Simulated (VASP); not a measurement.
# TiGe: structure and properties in VASP, part 2 of 4

Wanted: the relaxed cell of TiGe and its properties. The cell is invented: it takes the structure of COD entry 1539492, ZrC (space group 225 there), with all of its atoms replaced by other elements, volume scaled by an estimate. It may not be a known or stable phase.

VASP 6.6.1; RPBE with D4; plane waves and PAW (Ge_d, Ti_sv); invented cell.

Still holding for the runs below: The k-mesh is coarse for a metal.

So far. Step 2 (Rough relaxation of the start cell): It ends with forces under 0.001 eV/Å and a pressure of 0.03 GPa.

## (3) Relaxing cell and atoms (RPBE + D4)

Properties are meant for the cell that this level of theory prefers, so cell and atoms are relaxed first (ISIF = 3) until forces and stress are small; EDIFFG sets the threshold.

INCAR reads:

```
SYSTEM = TiGe
PREC = Accurate
ENCUT = 410
EDIFF = 1E-06
NELM = 100
ISMEAR = 0
SIGMA = 0.05
LREAL = .FALSE.
ALGO = Normal
GGA = RP
IVDW = 13
NBANDS = 19
LORBIT = 11
LWAVE = .FALSE.
LCHARG = .FALSE.
IBRION = 2
NSW = 60
ISIF = 3
EDIFFG = -0.01
```

POSCAR reads:

```
TiGe
1.0
    0.0000000000      2.5735060500      2.5735060500
    2.5735060500      0.0000000000      2.5735060500
    2.5735060500      2.5735060500      0.0000000000
Ge Ti
1 1
Direct
    0.5000000000      0.5000000000      0.5000000000
    0.0000000000      0.0000000000      0.0000000000
```

KPOINTS reads:

```
Automatic mesh
0
Gamma
8 8 8
0 0 0
```

PAW data sets: Ge_d and Ti_sv (PBE family, release 64).

The cell reached was symmetrised within 0.01 Å before this step, which raises the operations from 2 to 48, which the run then keeps.

Started as:

```console
> mpirun -np 1 vasp_std
```

What it wrote:

```text
[banner, memory and clock lines left out]
running    1 mpi-ranks, on    1 nodes
 distrk:  each k-point on    1 cores,    1 groups
 distr:  one band on    1 cores,    1 groups

 POSCAR found type information on POSCAR GeTi
 POSCAR found :  2 types and       2 ions
 [... a notice as in an earlier step ...]

 LDA part: xc-table for (Slater+PW92), standard interpolation
 POSCAR, INCAR and KPOINTS ok, starting setup
 FFT: planning ... GRIDC
 FFT: planning ... GRID_SOFT
 FFT: planning ... GRID
 WAVECAR not read
 entering main loop
       N       E                     dE             d eps       ncg     rms          rms(c)
DAV:   1     0.193425283473E+03    0.19343E+03   -0.11807E+04  1211   0.280E+03
DAV:   2     0.750156523374E+01   -0.18592E+03   -0.18214E+03  1102   0.523E+02
DAV:   3    -0.137361994707E+02   -0.21238E+02   -0.21005E+02  1215   0.138E+02
DAV:   4    -0.146945060498E+02   -0.95831E+00   -0.95543E+00  1613   0.279E+01
DAV:   5    -0.147102998984E+02   -0.15794E-01   -0.15793E-01  1265   0.320E+00    0.113E+01
DAV:   6    -0.126414380248E+02    0.20689E+01   -0.11953E+01  1239   0.335E+01    0.395E+00
DAV:   7    -0.124571780814E+02    0.18426E+00   -0.20218E+00  1233   0.151E+01    0.238E+00
DAV:   8    -0.124758725947E+02   -0.18695E-01   -0.29828E-01  1274   0.608E+00    0.124E+00
DAV:   9    -0.124507591726E+02    0.25113E-01   -0.10049E-01  1176   0.336E+00    0.207E-01
DAV:  10    -0.124514124798E+02   -0.65331E-03   -0.43410E-03  1435   0.844E-01    0.622E-02
DAV:  11    -0.124514104844E+02    0.19953E-05   -0.25376E-04  1411   0.203E-01    0.572E-02
DAV:  12    -0.124513901761E+02    0.20308E-04   -0.57271E-05  1234   0.653E-02    0.932E-03
DAV:  13    -0.124513897487E+02    0.42738E-06   -0.23821E-06  1066   0.124E-02
   1 F= -.13630303E+02 E0= -.13629754E+02  d E =-.136303E+02
 curvature:   0.00 expect dE= 0.000E+00 dE for cont linesearch  0.000E+00
 trial: gam= 0.00000 g(F)=  0.415E-59 g(S)=  0.307E-04 ort = 0.000E+00 (trialstep = 0.100E+01)
 search vector abs. value=  0.307E-04
 bond charge predicted
       N       E                     dE             d eps       ncg     rms          rms(c)
DAV:   1    -0.124538930041E+02   -0.25028E-02   -0.12197E-02  1418   0.173E+00    0.220E-01
DAV:   2    -0.124533132070E+02    0.57980E-03   -0.30394E-03  1317   0.658E-01    0.811E-02
DAV:   3    -0.124531555769E+02    0.15763E-03   -0.53539E-04  1423   0.263E-01    0.431E-02
DAV:   4    -0.124531185277E+02    0.37049E-04   -0.13811E-04  1626   0.114E-01    0.191E-02
DAV:   5    -0.124531169921E+02    0.15356E-05   -0.12354E-05  1342   0.456E-02    0.991E-03
DAV:   6    -0.124531164051E+02    0.58698E-06   -0.55211E-06  1554   0.173E-02
   2 F= -.13630287E+02 E0= -.13629732E+02  d E =0.159146E-04
 trial-energy change:    0.000016  1 .order    0.000015   -0.000031    0.000060
 step:   0.3377(harm=  0.3377)  dis= 0.00000  next Energy=   -13.630309 (dE=-0.518E-05)
 bond charge predicted
       N       E                     dE             d eps       ncg     rms          rms(c)
DAV:   1    -0.124523197756E+02    0.79722E-03   -0.53886E-03  1418   0.115E+00    0.146E-01
DAV:   2    -0.124520597329E+02    0.26004E-03   -0.13275E-03  1357   0.437E-01    0.536E-02
DAV:   3    -0.124519900605E+02    0.69672E-04   -0.23349E-04  1378   0.173E-01    0.287E-02
DAV:   4    -0.124519750264E+02    0.15034E-04   -0.61080E-05  1628   0.755E-02    0.126E-02
DAV:   5    -0.124519770790E+02   -0.20526E-05   -0.49446E-06  1253   0.285E-02    0.708E-03
DAV:   6    -0.124519785475E+02   -0.14685E-05   -0.24988E-06  1343   0.105E-02    0.268E-03
DAV:   7    -0.124519789287E+02   -0.38123E-06   -0.12955E-07   572   0.450E-03
   3 F= -.13630304E+02 E0= -.13629752E+02  d E =-.468377E-06
 curvature:  -0.17 expect dE=-0.245E-07 dE for cont linesearch -0.245E-07
 trial: gam= 0.00000 g(F)=  0.122E-63 g(S)=  0.145E-06 ort =-0.211E-05 (trialstep = 0.868E+00)
 search vector abs. value=  0.145E-06
 reached required accuracy - stopping structural energy minimisation
```

Elapsed: 49 s, on 1 MPI rank of AMD EPYC 7R43, shared host; peak memory 0.11 GiB.

Parts of OUTCAR (step 3):

```text
  LATTYP: Found a face centered cubic cell.
 ALAT       =     5.1470121000

 Subroutine GETGRP returns: Found 48 space group operations
 (whereof 48 operations were pure point group operations)

The static configuration has the point symmetry O_h .

 Found     29 irreducible k-points:

   k-points           NKPTS =     29   k-points in BZ     NKDIM =     29   number of bands    NBANDS=     19

   dimension x,y,z NGX =    24 NGY =   24 NGZ =   24
   dimension x,y,z NGXF=    48 NGYF=   48 NGZF=   48

   ENCUT  =  410.0 eV  30.13 Ry    5.49 a.u.   6.01  6.01  6.01*2*pi/ulx,y,z

   NELECT =      26.0000    total number of electrons

 E-fermi :   7.9908

 k-point     1 :       0.0000    0.0000    0.0000
  band No.  band energies     occupation
    ...
      6     -15.9483      2.00000
      7     -15.9066      2.00000
      8     -15.9066      2.00000
      9     -15.9066      2.00000
     10      -2.9057      2.00000
     11       8.1256      0.00014
     12       8.1256      0.00014
     13       8.1256      0.00014
     14       8.5567      0.00000
     15       8.5567      0.00000
    ...

 k-point     2 :       0.1250    0.0000    0.0000
  band No.  band energies     occupation
    ...
      9     -15.9046      2.00000
     10      -2.6444      2.00000
     11       7.5374      2.00000
     12       7.8668      1.99955
     13       7.8668      1.99955
     14       8.3984      0.00000
     15       8.3984      0.00000
     16      10.6916      0.00000
     17      12.0662      0.00000
     18      12.0662      0.00000
    ...

  DFT-D4 for vdW energy calculation

  Edisp (eV):   -1.17832

  Total      -0.00141    -0.00141    -0.00141    -0.00000     0.00000    -0.00000
  in kB      -0.06646    -0.06646    -0.06646    -0.00000     0.00000    -0.00000
  external pressure =       -0.07 kB  Pullay stress =        0.00 kB

  energy-cutoff  :      410.00
  volume of cell :       34.11
      direct lattice vectors                 reciprocal lattice vectors
    -0.000000000  2.573937576  2.573937576    -0.194254905  0.194254905  0.194254905
     2.573937576  0.000000000  2.573937576     0.194254905 -0.194254905  0.194254905
     2.573937576  2.573937576  0.000000000     0.194254905  0.194254905 -0.194254905

 POSITION                                       TOTAL-FORCE (eV/Angst)
 -----------------------------------------------------------------------------------
      2.57394      2.57394      2.57394        -0.000000     -0.000000     -0.000000
      0.00000      0.00000      0.00000         0.000000      0.000000      0.000000
 -----------------------------------------------------------------------------------
    total drift:                                0.000000     -0.000000      0.000000

  FREE ENERGIE OF THE ION-ELECTRON SYSTEM (eV)
  ---------------------------------------------------
  free  energy   TOTEN  =       -13.6303038045 eV

  energy  without entropy=      -13.6291992248  energy(sigma->0) =      -13.62975151

 total charge
# of ion       s       p       d       tot
------------------------------------------
    1        1.168   1.386  10.011  12.565
    2        2.159   6.116   1.977  10.252
--------------------------------------------------
tot          3.327   7.502  11.988  22.817

[... 1 part as in an earlier step ...]

[... 7 further parts left out ...]
```

The run keeps the 48 symmetry operations of its start, so it cannot find a distortion of lower symmetry.

Little changed from the start: no atom moved by 0.005 Å and no cell edge by 0.1 %.

Numbers from this step:

| Item | Value |
| --- | --- |
| irreducible k-points | 29 |
| symmetry operations | 48 |
| free energy (TOTEN) | -13.63 eV |
| energy at zero smearing | -13.63 eV |
| Fermi energy | 7.991 eV |
| pressure | -0.006646 GPa |
| SCF cycles over all ionic steps | 26 |

It ends with forces that vanish by symmetry and a pressure of -0.01 GPa.

## (4) Single point with fields (RPBE + D4)

The relaxed cell gets a fresh self-consistent run, on a basis set for its own volume, to fix the density and to check the remaining stress.

Changes to INCAR since step 3:

```diff
@@ -14,6 +14,5 @@
 LWAVE = .FALSE.
-LCHARG = .FALSE.
-IBRION = 2
-NSW = 60
-ISIF = 3
-EDIFFG = -0.01
+LCHARG = .TRUE.
+ISIF = 2
+LELF = .TRUE.
+LVHAR = .TRUE.
```

POSCAR reads:

```
TiGe
1.0
    0.0000000000      2.5739375758      2.5739375758
    2.5739375758      0.0000000000      2.5739375758
    2.5739375758      2.5739375758      0.0000000000
Ge Ti
1 1
Direct
    0.5000000000      0.5000000000      0.5000000000
    0.0000000000      0.0000000000      0.0000000000
```

KPOINTS is that of step 3.

Started as:

```console
> mpirun -np 1 vasp_std
```

What it wrote:

```text
[... set-up lines as in an earlier step ...]
 entering main loop
       N       E                     dE             d eps       ncg     rms          rms(c)
DAV:   1     0.193413494831E+03    0.19341E+03   -0.11806E+04  1211   0.280E+03
DAV:   2     0.750105756031E+01   -0.18591E+03   -0.18212E+03  1102   0.523E+02
DAV:   3    -0.137381504013E+02   -0.21239E+02   -0.21005E+02  1215   0.138E+02
DAV:   4    -0.146965810366E+02   -0.95843E+00   -0.95555E+00  1613   0.279E+01
DAV:   5    -0.147123802152E+02   -0.15799E-01   -0.15798E-01  1265   0.320E+00    0.113E+01
DAV:   6    -0.126426138856E+02    0.20698E+01   -0.11967E+01  1239   0.335E+01    0.396E+00
DAV:   7    -0.124578256894E+02    0.18479E+00   -0.20267E+00  1233   0.151E+01    0.237E+00
DAV:   8    -0.124765620560E+02   -0.18736E-01   -0.29921E-01  1274   0.608E+00    0.125E+00
DAV:   9    -0.124513474521E+02    0.25215E-01   -0.10086E-01  1176   0.337E+00    0.207E-01
DAV:  10    -0.124520015986E+02   -0.65415E-03   -0.43534E-03  1435   0.845E-01    0.623E-02
DAV:  11    -0.124519997524E+02    0.18461E-05   -0.25319E-04  1411   0.203E-01    0.572E-02
DAV:  12    -0.124519794003E+02    0.20352E-04   -0.57493E-05  1234   0.654E-02    0.927E-03
DAV:  13    -0.124519789833E+02    0.41703E-06   -0.23605E-06  1063   0.124E-02
   1 F= -.13630304E+02 E0= -.13629753E+02  d E =-.110244E-02
```

Elapsed: 25 s, on 1 MPI rank; peak memory 0.11 GiB.

Parts of OUTCAR (step 4):

```text
  LATTYP: Found a face centered cubic cell.
 ALAT       =     5.1478751516

The static configuration has the point symmetry O_h .

 Found     29 irreducible k-points:

   NELECT =      26.0000    total number of electrons

 E-fermi :   7.9905

 k-point     1 :       0.0000    0.0000    0.0000
  band No.  band energies     occupation
    ...
      6     -15.9489      2.00000
      7     -15.9072      2.00000
      8     -15.9072      2.00000
      9     -15.9072      2.00000
     10      -2.9058      2.00000
     11       8.1251      0.00014
     12       8.1251      0.00014
     13       8.1251      0.00014
     14       8.5561      0.00000
     15       8.5561      0.00000
    ...

 k-point     2 :       0.1250    0.0000    0.0000
  band No.  band energies     occupation
    ...
      9     -15.9052      2.00000
     10      -2.6445      2.00000
     11       7.5371      2.00000
     12       7.8664      1.99955
     13       7.8664      1.99955
     14       8.3978      0.00000
     15       8.3978      0.00000
     16      10.6914      0.00000
     17      12.0659      0.00000
     18      12.0660      0.00000
    ...

  DFT-D4 for vdW energy calculation

  Edisp (eV):   -1.17832

  Total       0.00819     0.00819     0.00819    -0.00000    -0.00000    -0.00000
  in kB       0.38466     0.38466     0.38466    -0.00000    -0.00000    -0.00000
  external pressure =        0.38 kB  Pullay stress =        0.00 kB

  energy-cutoff  :      410.00
  volume of cell :       34.11
      direct lattice vectors                 reciprocal lattice vectors
     0.000000000  2.573937576  2.573937576    -0.194254905  0.194254905  0.194254905
     2.573937576  0.000000000  2.573937576     0.194254905 -0.194254905  0.194254905
     2.573937576  2.573937576  0.000000000     0.194254905  0.194254905 -0.194254905

 POSITION                                       TOTAL-FORCE (eV/Angst)
 -----------------------------------------------------------------------------------
      2.57394      2.57394      2.57394         0.000000     -0.000000      0.000000
      0.00000      0.00000      0.00000         0.000000      0.000000      0.000000
 -----------------------------------------------------------------------------------
    total drift:                                0.000000     -0.000000      0.000000

  FREE ENERGIE OF THE ION-ELECTRON SYSTEM (eV)
  ---------------------------------------------------
  free  energy   TOTEN  =       -13.6303038590 eV

  energy  without entropy=      -13.6292014220  energy(sigma->0) =      -13.62975264

 total charge
# of ion       s       p       d       tot
------------------------------------------
    1        1.168   1.386  10.011  12.565
    2        2.159   6.116   1.978  10.252
--------------------------------------------------
tot          3.327   7.502  11.989  22.817

[... 6 parts as in an earlier step ...]

[... 5 further parts left out ...]
```

This step gave:

```
SCF cycles   : 13
Fermi energy : 7.990 eV
pressure     : 0.03847 GPa
```

Valence electrons inside each PAW sphere by angular momentum. Sphere charges, by row:

```csv
atom,s (e),p (e),d (e),tot (e)
Ge1,1.168,1.386,10.01,12.56
Ti2,2.159,6.116,1.978,10.25
```

ELF in the ab plane of the conventional cell at fractional z = 0.000, with atoms of Ge and Ti within 0.2 Å of it. It is the smooth field of the valence electrons, not physical close to the nuclei.

Ten even steps from '_' (0.13) to '@' (0.92), each cell a mean:
```
@@++::::++--..__::====..==%%
==::__::++==----==++==__..--
::____::==++++++++++--..__..
====----::::::::::::::--====
==++++--____::::____::++++==
..--++==__::**##--__::++==::
__::====::++@@@@**::::++--__
__::====..==%%@@++::::++--..
--==++==__..--==::__::++==--
++++++--..__..::____::==++++
::::::::--========----::::::
::____::++++====++++--____::
##--__::++==::..--++==__::**
@@**::::++--____::====::++@@
```
Columns run along a (5.1 Å), rows up along b (5.1 Å), edges of the conventional cell, whose origin can differ from the input's. Atoms in or near the plane, at fractional coordinates: Ge at (0.00, 0.50), Ge at (0.50, 0.00), Ti at (0.00, 0.00), Ti at (0.50, 0.50).

Electrostatic potential energy in the ab plane of the conventional cell at fractional z = 0.000, with atoms of Ge and Ti within 0.2 Å of it. With pseudopotentials it is smooth inside the atoms' cores, unlike the true potential.

Values in eV, 14 rows by 14 columns, each cell a mean:
```
-61 -49 -20  -4  -9 -34 -52 -56 -43 -18  -4 -10 -38 -59
-41 -27  -8  -2  -3 -17 -33 -36 -25  -7  -1  -4 -19 -37
-11  -6  -2   1   0  -3  -9 -10  -5  -1   1   0  -4  -9
 -4  -2   0   1   1  -2  -4  -5  -3   0   1   1  -1  -4
-22 -13  -2   0  -2  -9 -21 -24 -14  -4   0  -1  -8 -19
-47 -35 -12  -3  -7 -29 -50 -54 -39 -14  -3  -6 -26 -44
-59 -47 -21  -4 -12 -42 -61 -63 -53 -23  -5 -11 -37 -56
-56 -43 -18  -4 -10 -38 -59 -61 -49 -20  -4  -9 -34 -52
-36 -25  -7  -1  -4 -19 -37 -41 -27  -8  -2  -3 -17 -33
-10  -5  -1   1   0  -4  -9 -11  -6  -2   1   0  -3  -9
 -5  -3   0   1   1  -1  -4  -4  -2   0   1   1  -2  -4
-24 -14  -4   0  -1  -8 -19 -22 -13  -2   0  -2  -9 -21
-54 -39 -14  -3  -6 -26 -44 -47 -35 -12  -3  -7 -29 -50
-63 -53 -23  -5 -11 -37 -56 -59 -47 -21  -4 -12 -42 -61
```
Columns run along a (5.1 Å; values clipped at the 3rd and 97th percentile), rows up along b (5.1 Å), edges of the conventional cell, whose origin can differ from the input's. Atoms in or near the plane, at fractional coordinates: Ge at (0.00, 0.50), Ge at (0.50, 0.00), Ti at (0.00, 0.00), Ti at (0.50, 0.50).

Valence density in the ab plane of the conventional cell at fractional z = 0.000, with atoms of Ge and Ti within 0.2 Å of it. It is the smooth field of the valence electrons, not physical close to the nuclei.

Ten even steps from '0' (0 e/Å³) to '9' (16 e/Å³), each cell a mean:
```
62000167300014
10000012000001
00000000000000
00000000000000
00000000000000
41000023100003
94000167300028
73000146200016
20000011000001
00000000000000
00000000000000
00000000000000
31000034100002
73000289400016
```
Columns run along a (5.1 Å), rows up along b (5.1 Å), edges of the conventional cell, whose origin can differ from the input's. Atoms in or near the plane, at fractional coordinates: Ge at (0.00, 0.50), Ge at (0.50, 0.00), Ti at (0.00, 0.00), Ti at (0.50, 0.50).

In this run the pressure is 0.04 GPa, small enough to go on.

(Continued in part 3 of 4.)

[Lines on the potential files, build, host, timing and source positions are cut from VASP's logs without a mark.]

[Logs are printed without paths, hosts, clocks, repeated set-up lines and the standing remarks that a program may print on its own settings, such as how far it seeks lower states.]

[Hosts, paths, dates, database ids (printed as entryN), source tags and the programs' standing remarks are cut or masked in the printed files.]

[A measured line is paired with the nearest computed mode of its activity, which favours agreement.]

[In band tables of VASP the shares of atoms and orbitals are scaled to a sum of 1 inside the atoms' spheres.]
